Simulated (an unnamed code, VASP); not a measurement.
# BN: VASP beside the unnamed code, part 3 of 3

One calculation is typed for both programs; each brings its own data sets. How far apart do they land? The cell is taken from a series of runs on this material, whose earlier steps may have relaxed, scaled, displaced or heated it; both programs get it as it stands.

VASP 6.6.1 and the unnamed code.

So far: The structure; the unnamed code: zone-centre phonons, PBE, pair 1; VASP: zone-centre phonons, PBE, pair 1; Side by side.

**5. VASP: zone-centre phonons, PBE, pair 2**

Level of this step: PBE; plane waves and PAW (B, N) (VASP).

Second derivatives magnify differences that forces hide, and they need a tight electronic threshold. The cell compared in this pair holds 12.57 Å³, against 12.34 Å³ for the pair before.

Input file INCAR:

```
SYSTEM = BN
PREC = Accurate
ENCUT = 600
EDIFF = 1E-08
NELM = 120
ISMEAR = 0
SIGMA = 0.01
LREAL = .FALSE.
ALGO = Normal
GGA = PE
NBANDS = 10
LORBIT = 11
LWAVE = .FALSE.
LCHARG = .FALSE.
ISIF = 2
IBRION = 8
LEPSILON = .TRUE.
LASPH = .TRUE.
GGA_COMPAT = .FALSE.
EFERMI = MIDGAP
KPAR = 2
```

Input file POSCAR:

```
BN
1.0
   -0.0418833764      1.8245207388      1.8245207388
    1.8245207388     -0.0418833764      1.8245207388
    1.8245207388      1.8245207388     -0.0418833764
B N
1 1
Direct
    0.9999745358      0.9999745358      0.9999745358
    0.2500254642      0.2500254642      0.2500254642
```

Input file KPOINTS:

```
Automatic mesh
0
Gamma
12 12 12
0 0 0
```

PAW data sets: B and N (PBE family, release 64).

Command:

```bash
> mpirun -np 2 vasp_std
```

Numbers of over 12 decimals in the logs are rounded to 6 here.

What it wrote:

```text
[... set-up lines as in an earlier step ...]
 entering main loop
       N       E                     dE             d eps       ncg     rms          rms(c)
DAV:   1     0.148200203141E+02    0.14820E+02   -0.54435E+03  3868   0.885E+02
DAV:   2    -0.176242415390E+02   -0.32444E+02   -0.31555E+02  4532   0.193E+02
DAV:   3    -0.182745871674E+02   -0.65035E+00   -0.64912E+00  4520   0.242E+01
DAV:   4    -0.182756599922E+02   -0.10728E-02   -0.10728E-02  4136   0.101E+00
[...]
DAV:  13    -0.173931603113E+02   -0.16612E-07   -0.48145E-08  4342   0.222E-03    0.400E-04
DAV:  14    -0.173931603313E+02   -0.20070E-07   -0.52834E-09  2392   0.635E-04    0.126E-04
DAV:  15    -0.173931603310E+02    0.38682E-09   -0.29612E-10  2120   0.261E-04
   1 F= -.17393160E+02 E0= -.17393160E+02  d E =0.000000E+00
 Linear response reoptimize wavefunctions to high precision
DAV:   1    -0.173931603312E+02   -0.22868E-09   -0.26592E-11  2524   0.536E-05
DAV:   2    -0.173931603312E+02   -0.69349E-11   -0.56910E-13  2044   0.107E-05
 Linear response G [H, r] |phi>, progress :
  Direction:   1
[...]
RMM:  10    -0.349782489542E-01    0.16439E-09   -0.53673E-08 15049   0.591E-06    0.131E-06
 first order change of Fermi-energy  -0.27871E+01
 force on displaced ion       1 direction 1 : -20.820  -1.494  -1.494
 Born effective charge ion    1 direction 1 :   1.941  -0.021  -0.021
 Linear response progress:
  Degree of freedom:   2/  2
       N       E                     dE             d eps       ncg     rms          rms(c)
RMM:   1    -0.230209651921E+00   -0.23021E+00    0.13370E-01 20059   0.335E+00
RMM:   2    -0.226220692712E+00    0.39890E-02   -0.26187E-03 14495   0.550E-01    0.207E-01
RMM:   3    -0.227333820140E+00   -0.11131E-02   -0.33395E-04 14240   0.145E-01    0.114E-01
RMM:   4    -0.229347743377E+00   -0.20139E-02   -0.31928E-04 13806   0.143E-01    0.237E-02
[...]
RMM:   8    -0.229400771541E+00   -0.14184E-06   -0.35641E-08 15228   0.120E-04    0.308E-05
RMM:   9    -0.229400709541E+00    0.62000E-07   -0.23339E-08 16091   0.569E-05    0.403E-06
RMM:  10    -0.229400710173E+00   -0.63229E-09   -0.22471E-08 15721   0.114E-05    0.146E-06
 first order change of Fermi-energy   0.27877E+01
 force on displaced ion       2 direction 1 : -20.817  -1.497  -1.497
 Born effective charge ion    2 direction 1 :  -1.940   0.021   0.021
 Born effective charges drift removed
 Linear response finished
```

Hardware: 2 MPI ranks of Intel Xeon Platinum 8488C (Sapphire Rapids), shared host.

OUTCAR, selected parts (step 5):

```text
  Total       -1.3953760     -1.3953760     -1.3953760      0.7019837      0.7019837      0.7019837
  in kB     -177.9202072   -177.9202072   -177.9202072     89.5078348     89.5078348     89.5078348
  external PRESSURE =    -177.9202072 kB  Pullay stress =       0.0000000 kB

 POSITION                                       TOTAL-FORCE (eV/Angst)
 -----------------------------------------------------------------------------------
      3.60707      3.60707      3.60707        -0.005646     -0.005646     -0.005646
      0.90188      0.90188      0.90188         0.005646      0.005646      0.005646
 -----------------------------------------------------------------------------------
    total drift:                                0.000009      0.000009      0.000009

 MACROSCOPIC STATIC DIELECTRIC TENSOR (including local field effects in DFT)
 ------------------------------------------------------
           4.687282    -0.074353    -0.074353
          -0.074353     4.687282    -0.074353
          -0.074353    -0.074353     4.687282
 ------------------------------------------------------

 MACROSCOPIC STATIC DIELECTRIC TENSOR IONIC CONTRIBUTION
 ------------------------------------------------------
           2.638186    -0.228506    -0.228506
          -0.228506     2.638186    -0.228506
          -0.228506    -0.228506     2.638186
 ------------------------------------------------------

[... 1 part as in an earlier step ...]

[... 1 further part left out ...]
```

**6. The unnamed code: zone-centre phonons, PBE, pair 2**

The same cell, functional and mesh now go to the unnamed code, which takes its cutoff from its data sets.

The cell is taken from a series of runs on this material, whose earlier steps may have relaxed, scaled, displaced or heated it; both programs get it as it stands.

Input file input.yaml:

```yaml
crystal:
  lattice:
    - [-0.0418833764, 1.8245207388, 1.8245207388]
    - [1.8245207388, -0.0418833764, 1.8245207388]
    - [1.8245207388, 1.8245207388, -0.0418833764]
  atoms:
    - { symbol: B, position: [-2.54642e-05, -2.54642e-05, -2.54642e-05] }
    - { symbol: "N", position: [0.2500254642, 0.2500254642, 0.2500254642] }
kpoints:
  mp_grid: { grid: [12, 12, 12] }
hamiltonian:
  xc: pbe
  pseudopotentials: { kind: paw, paw: { folder: soft_1 } }
scf:
  occupations: { method: fixed }
output:
  eigenvalues: true
phonons:
  method: dfpt
  dielectric: true
  rigid_motions: translations
```

Command:

```bash
> dft run input.yaml --threads 4 --pin off --max-ram 10240MiB --backend cpu --events-out ev --progress --plain --runs-dir out
```

What it wrote:

```text
[...]
Crystal: 2 atoms, lattice volume = 12.565 Å³
Basis set: ecut = 420 eV, 259 PW (Γ), exchange–correlation on 36×36×36 points (8 copies of the dense FFT grid, shifted against one another)
Bands: 8, of which v1, the nominal top of the filled ones, is band 4 counted from 1 (3 counted from 0)
Symmetry: 6 space group operations
k-points: 476 of 1728 (irreducible under 2 space group operations, time reversal used)
[...]
optical modes at Γ + LO–TO along q̂ = [1.0000, 0.0000, 0.0000]:
      ω (cm⁻¹)  modes    IR ((D/Å)²/amu)
[...]
optical modes at Γ + LO–TO along q̂ = [0.0000, 1.0000, 0.0000]:
      ω (cm⁻¹)  modes    IR ((D/Å)²/amu)
[...]
1204.67      1            14.1218
  optical modes at Γ + LO–TO along q̂ = [0.0000, 0.0000, 1.0000]:
      ω (cm⁻¹)  modes    IR ((D/Å)²/amu)
        923.60      1            14.5890
        984.44      1            14.1411
       1204.67      1            14.1218
[key lines of the parts left out:]
SCF converged after 8 iterations
Free energy (F): -542.216843 eV
Fermi energy:    10.254907 eV
```

Run time: 14 s. Hardware: 4 threads of Intel Xeon at 2.50GHz (Skylake/Cascade Lake), shared host; peak memory 0.47 GiB.

**7. Side by side**

The two programs side by side:

| quantity | unnamed code | VASP | difference |
| --- | --- | --- | --- |
| ε∞ xx | 4.69 | 4.69 | +0.05 % |
| ε∞ yy | 4.69 | 4.69 | +0.05 % |
| ε∞ zz | 4.69 | 4.69 | +0.05 % |
| Born charge of B1 (mean of the diagonal) (e) | 1.94 | 1.94 | 0.00 |
| Born charge of N2 (mean of the diagonal) (e) | -1.94 | -1.94 | 0.00 |
| optical mode 1 to 2 (cm⁻¹) | 923.6 | 928.1 | -0.48 % |
| optical mode 3 (cm⁻¹) | 1024.8 | 1030.2 | -0.52 % |

Modes are paired by rising frequency, not by their patterns, so a pair may set unlike modes beside each other; they are those without the splitting of longitudinal modes.

**8. VASP: zone-centre phonons, PBE, pair 3**

Second derivatives magnify differences that forces hide, and they need a tight electronic threshold. The cell compared in this pair holds 12.79 Å³, against 12.57 Å³ for the pair before.

INCAR is that of step 5.

Input file POSCAR:

```
BN
1.0
   -0.0557548199      1.8287697236      1.8287697236
    1.8287697236     -0.0557548199      1.8287697236
    1.8287697236      1.8287697236     -0.0557548199
B N
1 1
Direct
    0.0000231980      0.0000231980      0.0000231980
    0.2499768020      0.2499768020      0.2499768020
```

KPOINTS is that of step 5.

Command:

```bash
> mpirun -np 2 vasp_std
```

What it wrote:

```text
[... set-up lines as in an earlier step ...]
 entering main loop
       N       E                     dE             d eps       ncg     rms          rms(c)
DAV:   1     0.135652082143E+02    0.13565E+02   -0.53477E+03  3836   0.883E+02
DAV:   2    -0.175735295043E+02   -0.31139E+02   -0.29962E+02  4510   0.190E+02
DAV:   3    -0.182102841787E+02   -0.63675E+00   -0.63566E+00  4504   0.240E+01
DAV:   4    -0.182112815287E+02   -0.99735E-03   -0.99731E-03  4166   0.998E-01
[...]
DAV:  13    -0.173471543470E+02   -0.34305E-07   -0.65173E-08  4356   0.254E-03    0.438E-04
DAV:  14    -0.173471543685E+02   -0.21476E-07   -0.69987E-09  2506   0.715E-04    0.130E-04
DAV:  15    -0.173471543681E+02    0.39222E-09   -0.39391E-10  2108   0.299E-04
   1 F= -.17347154E+02 E0= -.17347154E+02  d E =0.000000E+00
 Linear response reoptimize wavefunctions to high precision
DAV:   1    -0.173471543682E+02   -0.15848E-09   -0.35462E-11  2592   0.618E-05
DAV:   2    -0.173471543682E+02   -0.89813E-11   -0.93988E-13  2024   0.125E-05
 Linear response G [H, r] |phi>, progress :
  Direction:   1
[...]
RMM:  10    -0.347042397935E-01   -0.41075E-09    0.59118E-08 15047   0.463E-06    0.137E-06
 first order change of Fermi-energy  -0.27196E+01
 force on displaced ion       1 direction 1 : -19.921  -1.972  -1.972
 Born effective charge ion    1 direction 1 :   1.952  -0.027  -0.027
 Linear response progress:
  Degree of freedom:   2/  2
       N       E                     dE             d eps       ncg     rms          rms(c)
RMM:   1    -0.229780667345E+00   -0.22978E+00    0.13486E-01 20042   0.334E+00
RMM:   2    -0.225943248423E+00    0.38374E-02   -0.26342E-03 14489   0.551E-01    0.203E-01
RMM:   3    -0.227046130173E+00   -0.11029E-02   -0.31850E-04 14226   0.142E-01    0.112E-01
RMM:   4    -0.229017580328E+00   -0.19715E-02   -0.30391E-04 13813   0.140E-01    0.234E-02
[...]
RMM:   8    -0.229064379752E+00   -0.18100E-06   -0.15456E-08 15109   0.115E-04    0.314E-05
RMM:   9    -0.229064321018E+00    0.58734E-07   -0.79933E-09 16084   0.571E-05    0.417E-06
RMM:  10    -0.229064320032E+00    0.98595E-09   -0.10305E-08 15688   0.964E-06    0.140E-06
 first order change of Fermi-energy   0.27202E+01
 force on displaced ion       2 direction 1 : -19.920  -1.974  -1.974
 Born effective charge ion    2 direction 1 :  -1.952   0.027   0.027
 Born effective charges drift removed
 Linear response finished
```

From OUTCAR (step 8):

```text
  Total       -1.8083884     -1.8083884     -1.8083884      0.9080754      0.9080754      0.9080754
  in kB     -226.5066506   -226.5066506   -226.5066506    113.7394533    113.7394533    113.7394533
  external PRESSURE =    -226.5066506 kB  Pullay stress =       0.0000000 kB

 POSITION                                       TOTAL-FORCE (eV/Angst)
 -----------------------------------------------------------------------------------
      0.00008      0.00008      0.00008        -0.007258     -0.007258     -0.007258
      0.90036      0.90036      0.90036         0.007258      0.007258      0.007258
 -----------------------------------------------------------------------------------
    total drift:                                0.000002      0.000002      0.000002

 MACROSCOPIC STATIC DIELECTRIC TENSOR (including local field effects in DFT)
 ------------------------------------------------------
           4.719277    -0.099757    -0.099757
          -0.099757     4.719277    -0.099757
          -0.099757    -0.099757     4.719277
 ------------------------------------------------------

 MACROSCOPIC STATIC DIELECTRIC TENSOR IONIC CONTRIBUTION
 ------------------------------------------------------
           2.770347    -0.317388    -0.317388
          -0.317388     2.770347    -0.317388
          -0.317388    -0.317388     2.770347
 ------------------------------------------------------

[... 1 part as in an earlier step ...]

[... 1 further part left out ...]
```

**9. The unnamed code: zone-centre phonons, PBE, pair 3**

The same cell, functional and mesh now go to the unnamed code, which takes its cutoff from its data sets.

The cell is taken from a series of runs on this material, whose earlier steps may have relaxed, scaled, displaced or heated it; both programs get it as it stands.

input.yaml, the sections that differ from step 6:

```yaml
crystal:
  lattice:
    - [-0.0557548199, 1.8287697236, 1.8287697236]
    - [1.8287697236, -0.0557548199, 1.8287697236]
    - [1.8287697236, 1.8287697236, -0.0557548199]
  atoms:
    - { symbol: B, position: [2.3198e-05, 2.3198e-05, 2.3198e-05] }
    - { symbol: "N", position: [0.249976802, 0.249976802, 0.249976802] }
# kpoints, hamiltonian, scf, output, phonons: as in step 6
```

Command:

```bash
> dft run input.yaml --threads 4 --pin off --max-ram 10240MiB --backend cpu --events-out ev --progress --plain --runs-dir out
```

What it wrote:

```text
[...]
Crystal: 2 atoms, lattice volume = 12.791 Å³
Basis set: ecut = 420 eV, 259 PW (Γ), exchange–correlation on 36×36×36 points (8 copies of the dense FFT grid, shifted against one another)
Bands: 8, of which v1, the nominal top of the filled ones, is band 4 counted from 1 (3 counted from 0)
Symmetry: 6 space group operations
k-points: 476 of 1728 (irreducible under 2 space group operations, time reversal used)
[...]
optical modes at Γ + LO–TO along q̂ = [1.0000, 0.0000, 0.0000]:
      ω (cm⁻¹)  modes    IR ((D/Å)²/amu)
[...]
optical modes at Γ + LO–TO along q̂ = [0.0000, 1.0000, 0.0000]:
      ω (cm⁻¹)  modes    IR ((D/Å)²/amu)
[...]
1190.71      1            14.1701
  optical modes at Γ + LO–TO along q̂ = [0.0000, 0.0000, 1.0000]:
      ω (cm⁻¹)  modes    IR ((D/Å)²/amu)
        890.31      1            14.8584
        968.60      1            14.3477
       1190.71      1            14.1701
[key lines of the parts left out:]
SCF converged after 8 iterations
Free energy (F): -542.170562 eV
Fermi energy:    9.981616 eV
```

The job ended after 13 s (4 threads of Intel Xeon at 2.50GHz (Skylake/Cascade Lake), shared host; peak memory 0.47 GiB).

**10. Side by side**

Both answers:

| quantity | unnamed code | VASP | difference |
| --- | --- | --- | --- |
| ε∞ xx | 4.72 | 4.72 | +0.05 % |
| ε∞ yy | 4.72 | 4.72 | +0.05 % |
| ε∞ zz | 4.72 | 4.72 | +0.05 % |
| Born charge of B1 (mean of the diagonal) (e) | 1.96 | 1.95 | 0.00 |
| Born charge of N2 (mean of the diagonal) (e) | -1.96 | -1.95 | 0.00 |
| optical mode 1 to 2 (cm⁻¹) | 890.3 | 894.5 | -0.46 % |
| optical mode 3 (cm⁻¹) | 1026.0 | 1031.4 | -0.52 % |

Modes are paired by rising frequency, not by their patterns, so a pair may set unlike modes beside each other; they are those without the splitting of longitudinal modes.

**11. Summary of results**

| Property | Result |
| --- | --- |
| r.m.s. difference of the optical zone-centre modes, each program's sorted by frequency (zone-centre phonons, PBE, pair 1) | 5.0 cm⁻¹ |
| difference in optical mode 3 (zone-centre phonons, PBE, pair 1) | -0.5 % |
| r.m.s. difference of the optical zone-centre modes, each program's sorted by frequency (zone-centre phonons, PBE, pair 2) | 4.8 cm⁻¹ |
| difference in optical mode 3 (zone-centre phonons, PBE, pair 2) | -0.5 % |
| r.m.s. difference of the optical zone-centre modes, each program's sorted by frequency (zone-centre phonons, PBE, pair 3) | 4.6 cm⁻¹ |
| difference in optical mode 3 (zone-centre phonons, PBE, pair 3) | -0.5 % |

What this shows: The r.m.s. difference of the optical zone-centre modes, each program's sorted by frequency is 5.0 cm⁻¹ (zone-centre phonons, PBE, pair 1). Among the rows given in per cent, the largest difference of the zone-centre phonons, PBE, pair 1 pair is in optical mode 3, -0.5 %. Among the rows given in per cent, the largest difference of the zone-centre phonons, PBE, pair 2 pair is in optical mode 3, -0.5 %. Among the rows given in per cent, the largest difference of the zone-centre phonons, PBE, pair 3 pair is in optical mode 3, -0.5 %. 1 further pair of this series is not shown here. Such differences can come from data sets, numerical settings and the points named under the comparisons, not from the functional's error against experiment.

[Lines on the potential files, build, host, timing and source positions are cut from VASP's logs without a mark.]

[Logs are printed without paths, hosts, clocks, repeated set-up lines and the standing remarks that a program may print on its own settings, such as how far it seeks lower states.]

[Hosts, paths, dates, database ids (printed as entryN), source tags and the programs' standing remarks are cut or masked in the printed files.]

[VASP runs that did not converge can be left out without a line of their own.]
